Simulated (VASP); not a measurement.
# Vibrations of GeSe at several levels of theory, part 2 of 3

Aim: the vibrations of GeSe at the zone centre, at several levels of theory. The starting structure is a measured crystal structure from the Crystallography Open Database.

VASP 6.6.1.

### Step 2. Modes with LDA (continued)

Level of this step: LDA; plane waves and PAW (Se, Ge_d) (VASP).

OUTCAR, selected parts (step 2):

```text
ion  position               nearest neighbor table
   1  0.357  0.250  0.008-   8 2.55   6 2.57   6 2.57
   2  0.643  0.750  0.992-   7 2.55   5 2.57   5 2.57
   3  0.143  0.750  0.508-   6 2.55   8 2.57   8 2.57
   4  0.857  0.250  0.492-   5 2.55   7 2.57   7 2.57
   5  0.621  0.250  0.397-   4 2.55   2 2.57   2 2.57
   6  0.379  0.750  0.603-   3 2.55   1 2.57   1 2.57
   7  0.879  0.750  0.897-   2 2.55   4 2.57   4 2.57
   8  0.121  0.250  0.103-   1 2.55   3 2.57   3 2.57

  LATTYP: Found a simple orthorhombic cell.
 ALAT       =     3.8395937186
 B/A-ratio  =     1.0898696320
 C/A-ratio  =     2.7817429124

 Subroutine GETGRP returns: Found  8 space group operations
 (whereof  2 operations were pure point group operations)

The static configuration has the point symmetry S_2 .
 The point group associated with its full space group is D_2h.

 Found     32 irreducible k-points:

   k-points           NKPTS =     32   k-points in BZ     NKDIM =     32   number of bands    NBANDS=     49

   dimension x,y,z NGX =    80 NGY =   28 NGZ =   30
   dimension x,y,z NGXF=   160 NGYF=   56 NGZF=   60

   ENCUT  =  450.0 eV  33.07 Ry    5.75 a.u.  18.47  6.64  7.24*2*pi/ulx,y,z

   NELECT =      80.0000    total number of electrons

 k-points in reciprocal lattice and weights: Automatic mesh
   0.00000000  0.00000000  0.00000000       0.014
   0.50000000  0.00000000  0.00000000       0.014
   0.00000000  0.16666667  0.00000000       0.028
   0.50000000  0.16666667  0.00000000       0.028
   0.00000000  0.33333333  0.00000000       0.028
   0.50000000  0.33333333  0.00000000       0.028
   0.00000000  0.50000000  0.00000000       0.014
   0.50000000  0.50000000  0.00000000       0.014
   0.00000000  0.00000000  0.16666667       0.028
[...]
0.00000000  0.50000000  0.50000000       0.014
   0.50000000  0.50000000  0.50000000       0.014

 average (electrostatic) potential at core
       1 -59.5211       2 -59.5305       3 -59.5201       4 -59.5179       5 -75.0755
       6 -75.0817       7 -75.0857       8 -75.0839

 E-fermi :   5.2371

 k-point     1 :       0.0000    0.0000    0.0000
  band No.  band energies     occupation
    ...
     36       3.0288      2.00000
     37       3.3913      2.00000
     38       3.6498      2.00000
     39       4.0977      2.00000
     40       4.6345      2.00000
     41       5.3673      0.00000
     42       7.6722      0.00000
     43       7.7088      0.00000
     44       7.7613      0.00000
     45       8.0989      0.00000
    ...

 k-point     2 :       0.5000    0.0000    0.0000
  band No.  band energies     occupation
    ...
     36       2.6686      2.00000
     37       3.0025      2.00000
     38       3.0224      2.00000
     39       4.4863      2.00000
     40       4.4938      2.00000
     41       7.2590      0.00000
     42       7.2896      0.00000
     43       7.4485      0.00000
     44       7.4559      0.00000
     45       8.6208      0.00000
    ...

 k-point     3 :       0.0000    0.1667    0.0000
  band No.  band energies     occupation
    ...
     36       3.1286      2.00000
     37       3.1713      2.00000
     38       4.0854      2.00000
     39       4.1764      2.00000
     40       4.3713      2.00000
     41       5.5760      0.00000
     42       7.1177      0.00000
     43       7.6702      0.00000
     44       8.0866      0.00000
     45       8.2641      0.00000
    ...

  Total        0.0091099      0.0563547      0.1019203      0.0000000      0.0000000     -0.0331275
  in kB        0.0850508      0.5261300      0.9515328      0.0000000      0.0000000     -0.3092796
  external PRESSURE =       0.5209045 kB  Pullay stress =       0.0000000 kB

  energy-cutoff  :      450.00
  volume of cell :      171.61
      direct lattice vectors                 reciprocal lattice vectors
    10.680762613  0.000000000  0.000000000     0.093626273  0.000000000  0.000000000
     0.000000000  3.839593719  0.000000000     0.000000000  0.260444222  0.000000000
     0.000000000  0.000000000  4.184656593     0.000000000  0.000000000  0.238968235

 POSITION                                       TOTAL-FORCE (eV/Angst)
 -----------------------------------------------------------------------------------
      3.81167      0.95990      0.03468         0.003105      0.000000     -0.000464
      6.86909      2.87970      4.14997         0.004804      0.000000     -0.061977
      1.52871      2.87970      2.12701        -0.003198      0.000000      0.000660
      9.15206      0.95990      2.05765         0.003804      0.000000      0.000508
      6.63130      0.95990      1.64551        -0.012987      0.000000      0.073086
      4.04946      2.87970      2.52415         0.003430      0.000000     -0.004589
      9.38984      2.87970      3.75284         0.002839      0.000000     -0.009530
      1.29092      0.95990      0.43182        -0.001797      0.000000      0.002306
 -----------------------------------------------------------------------------------
    total drift:                                0.000234      0.000000     -0.000514

  FREE ENERGIE OF THE ION-ELECTRON SYSTEM (eV)
  ---------------------------------------------------
  free  energy   TOTEN  =       -39.1261954904 eV

  energy  without entropy=      -39.1261954904  energy(sigma->0) =      -39.12619549

 Eigenvectors and eigenvalues of the dynamical matrix
 ----------------------------------------------------

   1 f  =    6.413232 THz    40.295527 2PiTHz  213.922405 cm-1    26.522986 meV
             X         Y         Z           dx          dy          dz
      3.811674  0.959898  0.034682     0.320565   -0.000000   -0.161177
      6.869089  2.879695  4.149974    -0.320565   -0.000000    0.161177
      1.528707  2.879695  2.127011     0.320565    0.000000    0.161177
      9.152055  0.959898  2.057646    -0.320565    0.000000   -0.161177
      6.631301  0.959898  1.660509     0.308440    0.000000   -0.161632
      4.049462  2.879695  2.524148    -0.308440    0.000000    0.161632
      9.389843  2.879695  3.752837     0.308440   -0.000000    0.161632
      1.290919  0.959898  0.431820    -0.308440   -0.000000   -0.161632

   2 f  =    5.733437 THz    36.024245 2PiTHz  191.246863 cm-1    23.711578 meV
             X         Y         Z           dx          dy          dz
      3.811674  0.959898  0.034682    -0.066819    0.000000    0.370125
      6.869089  2.879695  4.149974    -0.066819   -0.000000    0.370125
      1.528707  2.879695  2.127011    -0.066819   -0.000000   -0.370125
      9.152055  0.959898  2.057646    -0.066819    0.000000   -0.370125
      6.631301  0.959898  1.660509     0.069708    0.000000   -0.321999
      4.049462  2.879695  2.524148     0.069708   -0.000000   -0.321999
      9.389843  2.879695  3.752837     0.069708   -0.000000    0.321999
      1.290919  0.959898  0.431820     0.069708    0.000000    0.321999

   3 f  =    5.662139 THz    35.576270 2PiTHz  188.868635 cm-1    23.416716 meV
             X         Y         Z           dx          dy          dz
      3.811674  0.959898  0.034682    -0.178670    0.000000   -0.333527
      6.869089  2.879695  4.149974     0.178670   -0.000000    0.333527
      1.528707  2.879695  2.127011    -0.178670    0.000000    0.333527
      9.152055  0.959898  2.057646     0.178670   -0.000000   -0.333527
      6.631301  0.959898  1.660509    -0.142692    0.000000   -0.294067
      4.049462  2.879695  2.524148     0.142692   -0.000000    0.294067
      9.389843  2.879695  3.752837    -0.142692    0.000000    0.294067
      1.290919  0.959898  0.431820     0.142692   -0.000000   -0.294067

   4 f  =    5.520390 THz    34.685636 2PiTHz  184.140405 cm-1    22.830490 meV
             X         Y         Z           dx          dy          dz
      3.811674  0.959898  0.034682     0.264614   -0.000000    0.187741
      6.869089  2.879695  4.149974    -0.264614   -0.000000   -0.187741
      1.528707  2.879695  2.127011    -0.264614    0.000000    0.187741
      9.152055  0.959898  2.057646     0.264614    0.000000   -0.187741
      6.631301  0.959898  1.660509    -0.305203   -0.000000    0.227121
      4.049462  2.879695  2.524148     0.305203    0.000000   -0.227121
      9.389843  2.879695  3.752837     0.305203   -0.000000    0.227121
      1.290919  0.959898  0.431820    -0.305203   -0.000000   -0.227121

   5 f  =    5.382119 THz    33.816853 2PiTHz  179.528175 cm-1    22.258647 meV
             X         Y         Z           dx          dy          dz
      3.811674  0.959898  0.034682     0.294474    0.000000    0.118947
      6.869089  2.879695  4.149974     0.294474   -0.000000    0.118947
      1.528707  2.879695  2.127011    -0.294474   -0.000000    0.118947
      9.152055  0.959898  2.057646    -0.294474    0.000000    0.118947
      6.631301  0.959898  1.660509     0.365703   -0.000000   -0.124088
      4.049462  2.879695  2.524148     0.365703    0.000000   -0.124088
      9.389843  2.879695  3.752837    -0.365703   -0.000000   -0.124088
      1.290919  0.959898  0.431820    -0.365703    0.000000   -0.124088

   6 f  =    5.237310 THz    32.906988 2PiTHz  174.697852 cm-1    21.659763 meV
             X         Y         Z           dx          dy          dz
      3.811674  0.959898  0.034682    -0.296285    0.000000    0.293048
      6.869089  2.879695  4.149974     0.296285   -0.000000   -0.293048
      1.528707  2.879695  2.127011     0.296285   -0.000000    0.293048
      9.152055  0.959898  2.057646    -0.296285    0.000000   -0.293048
      6.631301  0.959898  1.660509     0.111503    0.000000    0.252796
      4.049462  2.879695  2.524148    -0.111503   -0.000000   -0.252796
      9.389843  2.879695  3.752837    -0.111503   -0.000000    0.252796
      1.290919  0.959898  0.431820     0.111503    0.000000   -0.252796

   7 f  =    5.100329 THz    32.046315 2PiTHz  170.128678 cm-1    21.093258 meV
             X         Y         Z           dx          dy          dz
      3.811674  0.959898  0.034682    -0.178808   -0.000000    0.318676
      6.869089  2.879695  4.149974    -0.178808    0.000000    0.318676
      1.528707  2.879695  2.127011     0.178808    0.000000    0.318676
      9.152055  0.959898  2.057646     0.178808   -0.000000    0.318676
      6.631301  0.959898  1.660509    -0.072806   -0.000000   -0.333426
      4.049462  2.879695  2.524148    -0.072806    0.000000   -0.333426
      9.389843  2.879695  3.752837     0.072806    0.000000   -0.333426
      1.290919  0.959898  0.431820     0.072806   -0.000000   -0.333426

   8 f  =    4.989193 THz    31.348023 2PiTHz  166.421560 cm-1    20.633634 meV
             X         Y         Z           dx          dy          dz
      3.811674  0.959898  0.034682    -0.336789   -0.000000   -0.106439
      6.869089  2.879695  4.149974    -0.336789    0.000000   -0.106439
      1.528707  2.879695  2.127011    -0.336789    0.000000    0.106439
      9.152055  0.959898  2.057646    -0.336789   -0.000000    0.106439
      6.631301  0.959898  1.660509     0.353085   -0.000000    0.023978
      4.049462  2.879695  2.524148     0.353085    0.000000    0.023978
      9.389843  2.879695  3.752837     0.353085    0.000000   -0.023978
      1.290919  0.959898  0.431820     0.353085   -0.000000   -0.023978

   9 f  =    4.915256 THz    30.883467 2PiTHz  163.955305 cm-1    20.327858 meV
             X         Y         Z           dx          dy          dz
      3.811674  0.959898  0.034682    -0.000000    0.415997   -0.000000
      6.869089  2.879695  4.149974    -0.000000   -0.415997   -0.000000
      1.528707  2.879695  2.127011    -0.000000   -0.415997    0.000000
      9.152055  0.959898  2.057646    -0.000000    0.415997    0.000000
      6.631301  0.959898  1.660509     0.000000    0.277393   -0.000000
      4.049462  2.879695  2.524148     0.000000   -0.277393    0.000000
      9.389843  2.879695  3.752837     0.000000   -0.277393   -0.000000
      1.290919  0.959898  0.431820     0.000000    0.277393   -0.000000

  10 f  =    4.718907 THz    29.649768 2PiTHz  157.405800 cm-1    19.515823 meV
             X         Y         Z           dx          dy          dz
      3.811674  0.959898  0.034682    -0.000000   -0.412344   -0.000000
      6.869089  2.879695  4.149974    -0.000000   -0.412344   -0.000000
      1.528707  2.879695  2.127011    -0.000000    0.412344    0.000000
      9.152055  0.959898  2.057646    -0.000000    0.412344    0.000000
      6.631301  0.959898  1.660509     0.000000    0.282795   -0.000000
      4.049462  2.879695  2.524148     0.000000    0.282795    0.000000
      9.389843  2.879695  3.752837     0.000000   -0.282795   -0.000000
      1.290919  0.959898  0.431820     0.000000   -0.282795    0.000000

  11 f  =    4.250699 THz    26.707929 2PiTHz  141.788055 cm-1    17.579470 meV
             X         Y         Z           dx          dy          dz
      3.811674  0.959898  0.034682    -0.000000   -0.356817   -0.000000
      6.869089  2.879695  4.149974    -0.000000    0.356817   -0.000000
      1.528707  2.879695  2.127011    -0.000000   -0.356817   -0.000000
      9.152055  0.959898  2.057646     0.000000    0.356817    0.000000
    [... 144 further lines ...]
      4.049462  2.879695  2.524148    -0.000000    0.344619   -0.000000
      9.389843  2.879695  3.752837    -0.000000    0.344619   -0.000000
      1.290919  0.959898  0.431820    -0.000000    0.344619   -0.000000

 ELASTIC MODULI CONTR FROM IONIC RELAXATION (kBar)
 Direction    XX          YY          ZZ          XY          YZ          ZX
 --------------------------------------------------------------------------------
 XX        -823.4339   -139.2459    -45.2055      0.0000      0.0000      0.0000
 YY        -139.2459   -166.2413   -214.2096      0.0000     -0.0000      0.0000
 ZZ         -45.2055   -214.2096   -476.4481      0.0000      0.0000      0.0000
 XY           0.0000      0.0000      0.0000   -153.7793      0.0000      0.0000
 YZ           0.0000     -0.0000      0.0000      0.0000   -245.8255      0.0000
 ZX          -0.0000      0.0000      0.0000      0.0000      0.0000    -93.0187
 --------------------------------------------------------------------------------

 total charge
# of ion       s       p       d       tot
------------------------------------------
    1        1.480   2.319   0.039   3.839
    2        1.480   2.319   0.039   3.839
    3        1.480   2.319   0.039   3.839
    4        1.480   2.319   0.039   3.839
    5        1.320   0.828  10.033  12.181
    6        1.320   0.828  10.033  12.181
    7        1.320   0.828  10.033  12.181
    8        1.320   0.828  10.033  12.181
--------------------------------------------------
tot         11.202  12.588  40.289  64.079

[... 3 further parts left out ...]
```

The last energy, forces, stress and levels in OUTCAR belong to the last displaced cell, not to the cell of POSCAR.

LDA: the zone-centre modes are at the top B2g (4) 213.9, B3u (3) 191.2, B2g (3) 188.9, Ag (4) 184.1 cm⁻¹, at the bottom B2g (1) 71.6, Ag (2) 68.6, Ag (1) 39.5, B3g (1) 35.3 cm⁻¹, with 11 more of the listed ones between (levels within 1 cm⁻¹ of another are left out).

### Step 3. Modes with LDA at the measured cell

The atoms were first relaxed in the fixed cell, in a run that isn't shown.

Contents of INCAR:

```
SYSTEM = GeSe
PREC = Accurate
ENCUT = 450
EDIFF = 1E-08
NELM = 100
ISMEAR = 0
SIGMA = 0.03
LREAL = .FALSE.
ALGO = Normal
GGA = CA
NBANDS = 49
LORBIT = 11
LWAVE = .FALSE.
LCHARG = .FALSE.
KPAR = 8
IBRION = 6
NFREE = 2
POTIM = 0.015
NSW = 1
ISIF = 2
```

Contents of POSCAR:

```
GeSe
1.0
   10.8200000000      0.0000000000      0.0000000000
    0.0000000000      3.8500000000      0.0000000000
    0.0000000000      0.0000000000      4.4000000000
Se Ge
4 4
Direct
    0.3543535045      0.2500000000      0.0011008384
    0.6456464955      0.7500000000      0.9988991616
    0.1456464955      0.7500000000      0.5011008384
    0.8543535045      0.2500000000      0.4988991616
    0.6223580915      0.2500000000      0.3838683399
    0.3776419085      0.7500000000      0.6161316601
    0.8776419085      0.7500000000      0.8838683399
    0.1223580915      0.2500000000      0.1161316601
```

Contents of KPOINTS:

```
Automatic mesh
0
Gamma
2 6 6
0 0 0
```

Potentials, in the order of the species: Se and Ge_d (LDA family, release 64).

The run is started by

```console
mpirun -np 8 vasp_std
```

The log of the run:

```text
[banner, memory and clock lines left out]
running    8 mpi-ranks, on    1 nodes
[...]
[... a notice as in an earlier step ...]

 LDA part: xc-table for (Slater(with rela. corr.)+CA(PZ))
 , standard interpolation
 POSCAR, INCAR and KPOINTS ok, starting setup
[...]
entering main loop
       N       E                     dE             d eps       ncg     rms          rms(c)
DAV:   1     0.860312290024E+03    0.86031E+03   -0.33833E+04  3897   0.315E+03
DAV:   2     0.126983356455E+03   -0.73333E+03   -0.70416E+03  3136   0.877E+02
DAV:   3    -0.276171536813E+02   -0.15460E+03   -0.14741E+03  3704   0.212E+02
DAV:   4    -0.391279161002E+02   -0.11511E+02   -0.11309E+02  3745   0.646E+01
[...]
DAV:  13    -0.390497997161E+02   -0.90336E-07   -0.92971E-07  3488   0.505E-03    0.108E-03
DAV:  14    -0.390497997031E+02    0.12962E-07   -0.10023E-07  2995   0.157E-03    0.442E-04
DAV:  15    -0.390497997021E+02    0.98044E-09   -0.21427E-08  2714   0.807E-04
   1 F= -.39049800E+02 E0= -.39049800E+02  d E =-.109481E-12
[... from here on, the cycles between the ionic steps are left out ...]
   2 F= -.39049166E+02 E0= -.39049166E+02  d E =-.510022E-12
   3 F= -.39049156E+02 E0= -.39049156E+02  d E =-.100971E-12
   4 F= -.39049316E+02 E0= -.39049316E+02  d E =-.219426E-12
   5 F= -.39049316E+02 E0= -.39049316E+02  d E =-.653949E-13
   6 F= -.39049147E+02 E0= -.39049147E+02  d E =-.236141E-11
   7 F= -.39049144E+02 E0= -.39049144E+02  d E =-.787162E-14
   8 F= -.39049204E+02 E0= -.39049204E+02  d E =-.173311E-12
   9 F= -.39049249E+02 E0= -.39049249E+02  d E =-.377497E-12
  10 F= -.39049453E+02 E0= -.39049453E+02  d E =-.996956E-12
  11 F= -.39049453E+02 E0= -.39049453E+02  d E =-.116194E-13
  12 F= -.39049210E+02 E0= -.39049210E+02  d E =-.101698E-11
  13 F= -.39049198E+02 E0= -.39049198E+02  d E =-.194333E-13
 Finite differences progress:
  Degree of freedom:   6/  6
  Displacement:        2/  2
  Total:              12/ 12
```

The job ended after 5.3 min (8 MPI ranks of AMD EPYC 7R43, shared host; peak memory 3.9 GiB).

OUTCAR, selected parts (step 3):

```text
  Total       -1.9545768     -2.5625158     -2.5954913      0.0000000      0.0000000     -0.0413167
  in kB      -17.0853022    -22.3994039    -22.6876490      0.0000000      0.0000000     -0.3611570
  external PRESSURE =     -20.7241184 kB  Pullay stress =       0.0000000 kB

 POSITION                                       TOTAL-FORCE (eV/Angst)
 -----------------------------------------------------------------------------------
      3.83410      0.96250      0.00484         0.000558      0.000000     -0.000271
      6.98590      2.88750      4.39516         0.010502      0.000000     -0.066128
      1.57590      2.88750      2.20484        -0.001149      0.000000     -0.000160
      9.24410      0.96250      2.19516         0.000005      0.000000     -0.000912
      6.73391      0.96250      1.67402        -0.015088      0.000000      0.081060
      4.08609      2.88750      2.71098         0.003871      0.000000     -0.005092
      9.49609      2.88750      3.88902         0.003855      0.000000     -0.011732
      1.32391      0.96250      0.51098        -0.002552      0.000000      0.003236
 -----------------------------------------------------------------------------------
    total drift:                                0.000325      0.000000      0.000368

  FREE ENERGIE OF THE ION-ELECTRON SYSTEM (eV)
  ---------------------------------------------------
  free  energy   TOTEN  =       -39.0491980797 eV

  energy  without entropy=      -39.0491980797  energy(sigma->0) =      -39.04919808

[... 1 part as in an earlier step ...]

[... 2 further parts left out ...]
[key lines of the parts left out:]
E-fermi :   4.4377
```

The last energy, forces and stress in OUTCAR belong to the last displaced cell, not to that of POSCAR.

With LDA at the measured cell the compared modes are at the top B2g (4) 219.4, B3u (3) 195.9 cm⁻¹, at the bottom Ag (1) 35.7, B3g (1) 32.9 cm⁻¹, with 15 more of the listed ones between; the largest shift among the levels compared is -15.1 cm⁻¹, in B2g (1), from LDA.

(Continued in part 3 of 3.)

[Lines on the potential files, build, host, timing and source positions are cut from VASP's logs without a mark.]

[Logs are printed without paths, hosts, clocks, repeated set-up lines and the standing remarks that a program may print on its own settings, such as how far it seeks lower states.]

[Hosts, paths, dates, database ids (printed as entryN), source tags and the programs' standing remarks are cut or masked in the printed files.]
